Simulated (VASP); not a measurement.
# LaAu3 (Fm-3m) in VASP: further runs

The runs below take LaAu3 through single point, with PBEsol.

All numbers are computed with VASP 6.6.1; they aren't measurements. Logs are shortened: lines on timing, memory, paths and dates and some standing lists are left out, and cuts for length are marked.

## 1. The cell of the first run

Symmetry: Fm-3m, No. 225, cubic system. Conventional cell: a = 7.008 Å, b = 7.008 Å, c = 7.008 Å, α = 90.00°, β = 90.00°, γ = 90.00°. Within 4.0 Å of La (site symmetry m-3m) lie 14 Au at 3.03 to 3.50 Å. Within 4.0 Å of Au (site symmetry -43m) lie 4 La at 3.03 Å and 10 Au at 3.03 to 3.50 Å. Au (site symmetry m-3m) has 8 Au at 3.03 Å and 6 La at 3.50 Å within 4.0 Å.

## 2. Single point, PBEsol

INCAR

```
SYSTEM = LaAu3
PREC = Accurate
ENCUT = 520
EDIFF = 1E-6
ISMEAR = 1
SIGMA = 0.1
LREAL = .FALSE.
LASPH = .TRUE.
NELM = 100
ALGO = Normal
ISIF = 2
LWAVE = .FALSE.
LCHARG = .FALSE.
GGA = PS
NBANDS = 30
```

KPOINTS

```
Automatic mesh
0
G
  6 6 6
  0 0 0
```

POSCAR

```
LaAu3
1.0
    0.0000000000      3.5039615612      3.5039615612
    3.5039615612      0.0000000000      3.5039615612
    3.5039615612      3.5039615612      0.0000000000
La Au
1 3
Direct
    0.0000000000      0.0000000000      0.0000000000
    0.2500000000      0.2500000000      0.2500000000
    0.7500000000      0.7500000000      0.7500000000
    0.5000000000      0.5000000000      0.5000000000
```

Potentials or basis: VASP PAW PBE potentials, release 64 (La, Au).

On the command line:

```bash
$ cat potpaw_PBE.64/La/POTCAR potpaw_PBE.64/Au/POTCAR > POTCAR
$ mpirun -np 1 vasp_std > vasp.out
```

OUTCAR:

```text
SYSTEM = LaAu3
   PREC = Accurate
   ENCUT = 520
   EDIFF = 1E-6
   ISMEAR = 1
   LREAL = .FALSE.
   LASPH = .TRUE.
   NELM = 100
   ISIF = 2
   GGA = PS

 ion  position               nearest neighbor table
   1  0.000  0.000  0.000-   3 3.03   3 3.03   3 3.03   2 3.03   2 3.03   2 3.03   3 3.03   2 3.03
                             4 3.50   4 3.50   4 3.50   4 3.50   4 3.50   4 3.50
   2  0.250  0.250  0.250-   1 3.03   1 3.03   1 3.03   4 3.03   4 3.03   4 3.03   4 3.03   1 3.03
                             3 3.50   3 3.50   3 3.50   3 3.50   3 3.50   3 3.50
   3  0.750  0.750  0.750-   4 3.03   4 3.03   4 3.03   1 3.03   1 3.03   1 3.03   4 3.03   1 3.03
                             2 3.50   2 3.50   2 3.50   2 3.50   2 3.50   2 3.50
   4  0.500  0.500  0.500-   2 3.03   2 3.03   2 3.03   3 3.03   3 3.03   3 3.03   3 3.03   2 3.03
                             1 3.50   1 3.50   1 3.50   1 3.50   1 3.50   1 3.50

  LATTYP: Found a face centered cubic cell.
 ALAT       =     7.0079231224

  Lattice vectors:

 A1 = (   0.0000000000,   3.5039615612,   3.5039615612)
 A2 = (   3.5039615612,   0.0000000000,   3.5039615612)
 A3 = (   3.5039615612,   3.5039615612,   0.0000000000)

Analysis of symmetry for initial positions (statically):
=====================================================================
 Subroutine PRICEL returns:
 Original cell was already a primitive cell.

 Routine SETGRP: Setting up the symmetry group for a
 face centered cubic supercell.

 Subroutine GETGRP returns: Found 48 space group operations
 (whereof 48 operations were pure point group operations)
 out of a pool of 48 trial point group operations.

The static configuration has the point symmetry O_h .

Analysis of symmetry for dynamics (positions and initial velocities):
=====================================================================
 Subroutine PRICEL returns:
 Original cell was already a primitive cell.

 Routine SETGRP: Setting up the symmetry group for a
 face centered cubic supercell.

 Subroutine GETGRP returns: Found 48 space group operations
 (whereof 48 operations were pure point group operations)
 out of a pool of 48 trial point group operations.

The dynamic configuration has the point symmetry O_h .

 Subroutine INISYM returns: Found 48 space group operations
 (whereof 48 operations are pure point group operations),
 and found     1 'primitive' translations

----------------------------------------------------------------------------------------

                                     Primitive cell

  volume of cell :      86.0415

[... 86 lines left out ...]
   NSW    =      0    number of steps for IOM
   IBRION =     -1    ionic relax: 0-MD 1-quasi-New 2-CG
   NFREE  =      0    steps in history (QN), initial steepest desc. (CG)
   ISIF   =      2    stress and relaxation
   ISYM   =      2    0-nonsym 1-usesym 2-fastsym
   POTIM  = 0.5000    time-step for ionic-motion
   TEBEG  =    0.0;   TEEND  =   0.0 temperature during run
   PSTRESS=    0.0 pullay stress
   NELECT =      44.0000    total number of electrons
   NUPDOWN=      -1.0000    fix difference up-down
   EMIN   =  10.00;   EMAX   =-10.00  energy-range for DOS
   EFERMI =   0.00;   METHOD = LEGACY
   ISMEAR =     1;   SIGMA  =   0.10  broadening in eV -4-tet -1-fermi 0-gaus
   EFERMI_NEDOS =   21; number of points for ismear=-14 and -15
   IALGO  =     38    algorithm
   IMIX   =      4    mixing-type and parameters
     AMIX     =   0.40;   BMIX     =  1.00
     AMIX_MAG =   1.60;   BMIX_MAG =  1.00
  volume/ion in A,a.u.               =      21.51       145.16
  Fermi-wavevector in a.u.,A,eV,Ry     =   1.309151  2.473937 23.318701  1.713876
  Thomas-Fermi vector in A             =   2.439769
   LORBIT       =      0    0 simple, 1 ext, 2 COOP (PROOUT), +10 PAW based schemes
   GGA     = PS    functional components
   LHFCALC =     F    Hartree Fock is set to
   AEXX    =    0.0000 exact exchange contribution
   IVDW    =     0    specifies the selected vdW correction
   LEPSILON=     F    determine dielectric tensor
   LRPA    =     F    only Hartree local field effects (RPA)
 non-spin polarized calculation
 Methfessel and Paxton  Order N= 1 SIGMA  =   0.10
  energy-cutoff  :      520.00
  volume of cell :       86.04
 maximum number of plane-waves:      2332
 NGX is ok and might be reduce to    40
   NGX = 19   NGY = 19   NGZ = 19

 number of electron      43.9999997 magnetization

 Free energy of the ion-electron system (eV)
  ---------------------------------------------------
  ext. energy  EPLUGINS =         0.00000000
  ---------------------------------------------------
  free energy    TOTEN  =       -19.58393453 eV

  energy without entropy =      -19.58250741  energy(sigma->0) =      -19.58345882

 E-fermi :   8.7468     XC(G=0): -11.7072

 val. band max:        8.7380702252   @ k =   0.0000   0.0000   0.0000
 cond. band min:       8.9496193131   @ k =   0.3333   0.3333   0.0000
 fundamental gap:      0.2115490879
 Fermi energy:         8.7467515074

 k-point     1 :       0.0000    0.0000    0.0000
  band No.  band energies     occupation
      1     -23.6143      2.00000
      2      -7.4717      2.00000
      3      -7.4717      2.00000
      4      -7.4717      2.00000
      5       1.0561      2.00000
      6       2.9689      2.00000
[... 517 lines left out ...]
     29      11.3411      0.00000
     30      11.3775      0.00000

------------------------ aborting loop because EDIFF is reached ----------------------------------------

  FORCE on cell =-STRESS in cart. coord.  units (eV):
  Direction    XX          YY          ZZ          XY          YZ          ZX
  --------------------------------------------------------------------------------------
  -------------------------------------------------------------------------------------
  Total       -0.1815729     -0.1815729     -0.1815729      0.0000000     -0.0000000      0.0000000
  in kB       -3.3810657     -3.3810657     -3.3810657      0.0000000     -0.0000000      0.0000000
  external PRESSURE =      -3.3810657 kB  Pullay stress =       0.0000000 kB

 VOLUME and BASIS-vectors are now :
 -----------------------------------------------------------------------------
  energy-cutoff  :      520.00
  volume of cell :       86.04
      direct lattice vectors                 reciprocal lattice vectors
     0.000000000  3.503961561  3.503961561    -0.142695629  0.142695629  0.142695629
     3.503961561  0.000000000  3.503961561     0.142695629 -0.142695629  0.142695629
     3.503961561  3.503961561  0.000000000     0.142695629  0.142695629 -0.142695629

 POSITION                                       TOTAL-FORCE (eV/Angst)
 -----------------------------------------------------------------------------------
      0.00000      0.00000      0.00000        -0.000000      0.000000     -0.000000
      1.75198      1.75198      1.75198         0.000000      0.000000      0.000000
      5.25594      5.25594      5.25594        -0.000000     -0.000000     -0.000000
      3.50396      3.50396      3.50396        -0.000000      0.000000     -0.000000
 -----------------------------------------------------------------------------------
    total drift:                               -0.000000      0.000000      0.000000

  FREE ENERGIE OF THE ION-ELECTRON SYSTEM (eV)
  ---------------------------------------------------
  free  energy   TOTEN  =       -19.5839345301 eV

  energy  without entropy=      -19.5825074111  energy(sigma->0) =      -19.58345882
```

stdout:

```text
POSCAR found type information on POSCAR LaAu
 POSCAR found :  2 types and       4 ions
 scaLAPACK will be used
 -----------------------------------------------------------------------------
|                                                                             |
|                                                                             |
|     You enforced a specific xc type in the INCAR file but a different       |
|     I HOPE YOU KNOW WHAT YOU ARE DOING!                                     |
|                                                                             |
 -----------------------------------------------------------------------------

 LDA part: xc-table for (Slater+PW92), standard interpolation
 POSCAR, INCAR and KPOINTS ok, starting setup
 FFT: planning ... GRIDC
 FFT: planning ... GRID_SOFT
 FFT: planning ... GRID
 WAVECAR not read
 entering main loop
```

Run time: 4 min. Hardware: 1 thread of AMD EPYC 7R13 (Zen 3), shared host; peak memory 0.23 GiB.

Results:

* Free energy: -19.5839 eV
* Pressure: -0.3 GPa
* Band gap on the k mesh: zero (band 22 reaches 9.81 eV, above the bottom of band 23 at 8.25 eV)

Caveat: the PAW data sets were made with another functional, which shifts forces and pressure a little; spin-orbit coupling is left out, which moves the levels of the heavy elements.

(Part 1 of 2 ends here.)
